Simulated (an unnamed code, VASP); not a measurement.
# SiO2 (Stishovite) in two plane-wave programs, part 2 of 3

One calculation is typed for both programs; each brings its own data sets. How far apart do they land? The cell is taken from a series of runs on this material, whose earlier steps may have relaxed, scaled, displaced or heated it; both programs get it as it stands.

VASP 6.6.1 and the unnamed code.

So far: The structure; VASP: zone-centre phonons, PBEsol.

## Step 2: VASP: zone-centre phonons, PBEsol (continued)

Level of this step: PBEsol; plane waves and PAW (Si, O) (VASP).

Parts of OUTCAR (step 2):

```text
ion  position               nearest neighbor table
   1  0.000  0.000  0.000-   4 1.77   6 1.77   4 1.77   6 1.77   5 1.82   3 1.82
   2  0.500  0.500  0.500-   3 1.77   5 1.77   3 1.77   5 1.77   4 1.82   6 1.82
   3  0.306  0.306  0.000-   2 1.77   2 1.77   1 1.82
   4  0.194  0.806  0.500-   1 1.77   1 1.77   2 1.82
   5  0.694  0.694  0.000-   2 1.77   2 1.77   1 1.82
   6  0.806  0.194  0.500-   1 1.77   1 1.77   2 1.82

  LATTYP: Found a simple tetragonal cell.
 ALAT       =     4.1944757991
 C/A-ratio  =     0.6385184308

 Subroutine GETGRP returns: Found 16 space group operations
 (whereof  8 operations were pure point group operations)

The static configuration has the point symmetry D_2h.
 The point group associated with its full space group is D_4h.

 Found     50 irreducible k-points:

   k-points           NKPTS =     50   k-points in BZ     NKDIM =     50   number of bands    NBANDS=     22

   dimension x,y,z NGX =    36 NGY =   36 NGZ =   24
   dimension x,y,z NGXF=    72 NGYF=   72 NGZF=   48

   ENCUT  =  600.0 eV  44.10 Ry    6.64 a.u.   8.38  8.38  5.35*2*pi/ulx,y,z

   NELECT =      32.0000    total number of electrons

 k-points in reciprocal lattice and weights: Automatic mesh
   0.00000000  0.00000000  0.00000000       0.003
   0.16666667  0.00000000  0.00000000       0.014
   0.33333333  0.00000000  0.00000000       0.014
   0.50000000  0.00000000  0.00000000       0.007
   0.16666667  0.16666667  0.00000000       0.014
   0.33333333  0.16666667  0.00000000       0.028
   0.50000000  0.16666667  0.00000000       0.014
   0.33333333  0.33333333  0.00000000       0.014
   0.50000000  0.33333333  0.00000000       0.014
[...]
0.50000000  0.33333333  0.50000000       0.014
   0.50000000  0.50000000  0.50000000       0.003

 average (electrostatic) potential at core
       1 -81.0758       2 -81.0758       3 -66.8548       4 -66.8548       5 -66.8548
       6 -66.8548

[...]
2     0.57051    -1.89839     0.00000
    3     0.00000     0.00000    -2.02122

 Eigenvectors and eigenvalues of the dynamical matrix
 ----------------------------------------------------

   1 f  =   27.862517 THz   175.065359 2PiTHz  929.393536 cm-1   115.230061 meV
             X         Y         Z           dx          dy          dz
      0.000000  0.000000  0.000000     0.000000    0.000000    0.000000
      2.097238  2.097238  1.339125    -0.000000   -0.000000    0.000000
      1.283729  1.283729  0.000000     0.353553    0.353553    0.000000
      0.813509  3.380967  1.339125     0.353553   -0.353553   -0.000000
      2.910746  2.910746  0.000000    -0.353553   -0.353553    0.000000
      3.380967  0.813509  1.339125    -0.353553    0.353553   -0.000000

   2 f  =   24.385836 THz   153.220726 2PiTHz  813.423932 cm-1   100.851669 meV
             X         Y         Z           dx          dy          dz
      0.000000  0.000000  0.000000    -0.402867    0.490703   -0.000000
      2.097238  2.097238  1.339125    -0.001483   -0.280160   -0.000000
      1.283729  1.283729  0.000000    -0.016979    0.220113   -0.000000
      0.813509  3.380967  1.339125     0.284876   -0.359605    0.000000
      2.910746  2.910746  0.000000    -0.016979    0.220113   -0.000000
      3.380967  0.813509  1.339125     0.284876   -0.359605    0.000000

   3 f  =   24.385836 THz   153.220726 2PiTHz  813.423932 cm-1   100.851669 meV
             X         Y         Z           dx          dy          dz
      0.000000  0.000000  0.000000    -0.280160    0.001483    0.000000
      2.097238  2.097238  1.339125     0.490703    0.402867    0.000000
      1.283729  1.283729  0.000000    -0.359605   -0.284876   -0.000000
      0.813509  3.380967  1.339125     0.220113    0.016979   -0.000000
      2.910746  2.910746  0.000000    -0.359605   -0.284876    0.000000
      3.380967  0.813509  1.339125     0.220113    0.016979   -0.000000

   4 f  =   22.468377 THz   141.172978 2PiTHz  749.464392 cm-1    92.921700 meV
             X         Y         Z           dx          dy          dz
      0.000000  0.000000  0.000000     0.000000   -0.000000   -0.313482
      2.097238  2.097238  1.339125     0.000000    0.000000    0.313482
      1.283729  1.283729  0.000000     0.000000    0.000000   -0.448179
      0.813509  3.380967  1.339125    -0.000000    0.000000    0.448179
      2.910746  2.910746  0.000000    -0.000000   -0.000000   -0.448179
      3.380967  0.813509  1.339125     0.000000   -0.000000    0.448179

   5 f  =   22.219662 THz   139.610254 2PiTHz  741.168148 cm-1    91.893097 meV
             X         Y         Z           dx          dy          dz
      0.000000  0.000000  0.000000    -0.000000    0.000000   -0.000000
      2.097238  2.097238  1.339125     0.000000   -0.000000    0.000000
      1.283729  1.283729  0.000000    -0.353553   -0.353553   -0.000000
      0.813509  3.380967  1.339125     0.353553   -0.353553    0.000000
      2.910746  2.910746  0.000000     0.353553    0.353553   -0.000000
      3.380967  0.813509  1.339125    -0.353553    0.353553    0.000000

   6 f  =   19.598154 THz   123.138831 2PiTHz  653.724041 cm-1    81.051415 meV
             X         Y         Z           dx          dy          dz
      0.000000  0.000000  0.000000    -0.000000    0.000000    0.516192
      2.097238  2.097238  1.339125    -0.000000   -0.000000    0.516192
      1.283729  1.283729  0.000000    -0.000000   -0.000000   -0.341721
      0.813509  3.380967  1.339125     0.000000   -0.000000   -0.341721
      2.910746  2.910746  0.000000     0.000000   -0.000000   -0.341721
      3.380967  0.813509  1.339125    -0.000000   -0.000000   -0.341721

   7 f  =   17.360850 THz   109.081435 2PiTHz  579.095610 cm-1    71.798673 meV
             X         Y         Z           dx          dy          dz
      0.000000  0.000000  0.000000     0.000000    0.000000    0.000000
      2.097238  2.097238  1.339125    -0.000000   -0.000000    0.000000
      1.283729  1.283729  0.000000    -0.353553    0.353553   -0.000000
      0.813509  3.380967  1.339125    -0.353553   -0.353553   -0.000000
      2.910746  2.910746  0.000000     0.353553   -0.353553    0.000000
      3.380967  0.813509  1.339125     0.353553    0.353553    0.000000

   8 f  =   17.297657 THz   108.684385 2PiTHz  576.987735 cm-1    71.537330 meV
             X         Y         Z           dx          dy          dz
      0.000000  0.000000  0.000000     0.000000    0.000000   -0.000000
      2.097238  2.097238  1.339125    -0.000000   -0.000000   -0.000000
      1.283729  1.283729  0.000000     0.000000   -0.000000   -0.707018
      0.813509  3.380967  1.339125     0.000000    0.000000    0.011213
      2.910746  2.910746  0.000000    -0.000000    0.000000    0.707018
      3.380967  0.813509  1.339125    -0.000000   -0.000000   -0.011213

   9 f  =   17.297657 THz   108.684385 2PiTHz  576.987735 cm-1    71.537330 meV
             X         Y         Z           dx          dy          dz
      0.000000  0.000000  0.000000     0.000000    0.000000    0.000000
      2.097238  2.097238  1.339125    -0.000000   -0.000000    0.000000
      1.283729  1.283729  0.000000     0.000000   -0.000000   -0.011213
      0.813509  3.380967  1.339125     0.000000    0.000000   -0.707018
      2.910746  2.910746  0.000000    -0.000000    0.000000    0.011213
      3.380967  0.813509  1.339125    -0.000000   -0.000000    0.707018

  10 f  =   16.960926 THz   106.568639 2PiTHz  565.755583 cm-1    70.144721 meV
             X         Y         Z           dx          dy          dz
      0.000000  0.000000  0.000000    -0.290410   -0.519789    0.000000
      2.097238  2.097238  1.339125     0.165720    0.461850   -0.000000
      1.283729  1.283729  0.000000     0.173974    0.304689   -0.000000
      0.813509  3.380967  1.339125    -0.091338   -0.266291   -0.000000
      2.910746  2.910746  0.000000     0.173974    0.304689    0.000000
      3.380967  0.813509  1.339125    -0.091338   -0.266291    0.000000

  11 f  =   16.960926 THz   106.568639 2PiTHz  565.755583 cm-1    70.144721 meV
             X         Y         Z           dx          dy          dz
      0.000000  0.000000  0.000000     0.461850   -0.165720    0.000000
      2.097238  2.097238  1.339125    -0.519789    0.290410    0.000000
      1.283729  1.283729  0.000000    -0.266291    0.091338    0.000000
      0.813509  3.380967  1.339125     0.304689   -0.173974   -0.000000
      2.910746  2.910746  0.000000    -0.266291    0.091338   -0.000000
      3.380967  0.813509  1.339125     0.304689   -0.173974    0.000000

  12 f  =   13.573251 THz    85.283251 2PiTHz  452.754916 cm-1    56.134430 meV
             X         Y         Z           dx          dy          dz
      0.000000  0.000000  0.000000    -0.438113   -0.397023    0.000000
      2.097238  2.097238  1.339125    -0.265048   -0.189564    0.000000
      1.283729  1.283729  0.000000     0.098340    0.033001   -0.000000
      0.813509  3.380967  1.339125     0.367385    0.355514   -0.000000
      2.910746  2.910746  0.000000     0.098340    0.033001    0.000000
      3.380967  0.813509  1.339125     0.367385    0.355514    0.000000

  13 f  =   13.573251 THz    85.283251 2PiTHz  452.754916 cm-1    56.134430 meV
             X         Y         Z           dx          dy          dz
      0.000000  0.000000  0.000000    -0.189564    0.265048   -0.000000
      2.097238  2.097238  1.339125    -0.397023    0.438113    0.000000
      1.283729  1.283729  0.000000     0.355514   -0.367385    0.000000
      0.813509  3.380967  1.339125     0.033001   -0.098340    0.000000
      2.910746  2.910746  0.000000     0.355514   -0.367385    0.000000
      3.380967  0.813509  1.339125     0.033001   -0.098340   -0.000000
    [... 43 further lines ...]
      2.910746  2.910746  0.000000    -0.000000    0.000000   -0.365003
      3.380967  0.813509  1.339125    -0.000000    0.000000   -0.365003

 MACROSCOPIC STATIC DIELECTRIC TENSOR IONIC CONTRIBUTION
 ------------------------------------------------------
           8.015628     0.000000     0.000000
           0.000000     8.015628     0.000000
           0.000000     0.000000     5.338437
 ------------------------------------------------------

 ELASTIC MODULI CONTR FROM IONIC RELAXATION (kBar)
 Direction    XX          YY          ZZ          XY          YZ          ZX
 --------------------------------------------------------------------------------
 XX        -910.6063    154.7543    -47.4080     -0.0000      0.0000      0.0000
 YY         154.7543   -910.6063    -47.4080      0.0000      0.0000     -0.0000
 ZZ         -47.4080    -47.4080     -5.9470      0.0000      0.0000      0.0000
 XY          -0.0000      0.0000      0.0000    -22.1182      0.0000      0.0000
 YZ           0.0000      0.0000      0.0000      0.0000    -56.5329      0.0000
 ZX           0.0000     -0.0000      0.0000      0.0000      0.0000    -75.9749
 --------------------------------------------------------------------------------

 PIEZOELECTRIC TENSOR IONIC CONTR  for field in x, y, z        (C/m^2)
          XX          YY          ZZ          XY          YZ          ZX
  --------------------------------------------------------------------------------
  x    -0.00000    -0.00000    -0.00000    -0.00000    -0.00000    -0.00000
  y     0.00000    -0.00000    -0.00000     0.00000    -0.00000    -0.00000
  z    -0.00000     0.00000     0.00000    -0.00000     0.00000     0.00000
```

[end of part 2 of 3]

[Lines on the potential files, build, host, timing and source positions are cut from VASP's logs without a mark.]

[Logs are printed without paths, hosts, clocks, repeated set-up lines and the standing remarks that a program may print on its own settings, such as how far it seeks lower states.]

[Hosts, paths, dates, database ids (printed as entryN), source tags and the programs' standing remarks are cut or masked in the printed files.]

[VASP runs that did not converge can be left out without a line of their own.]
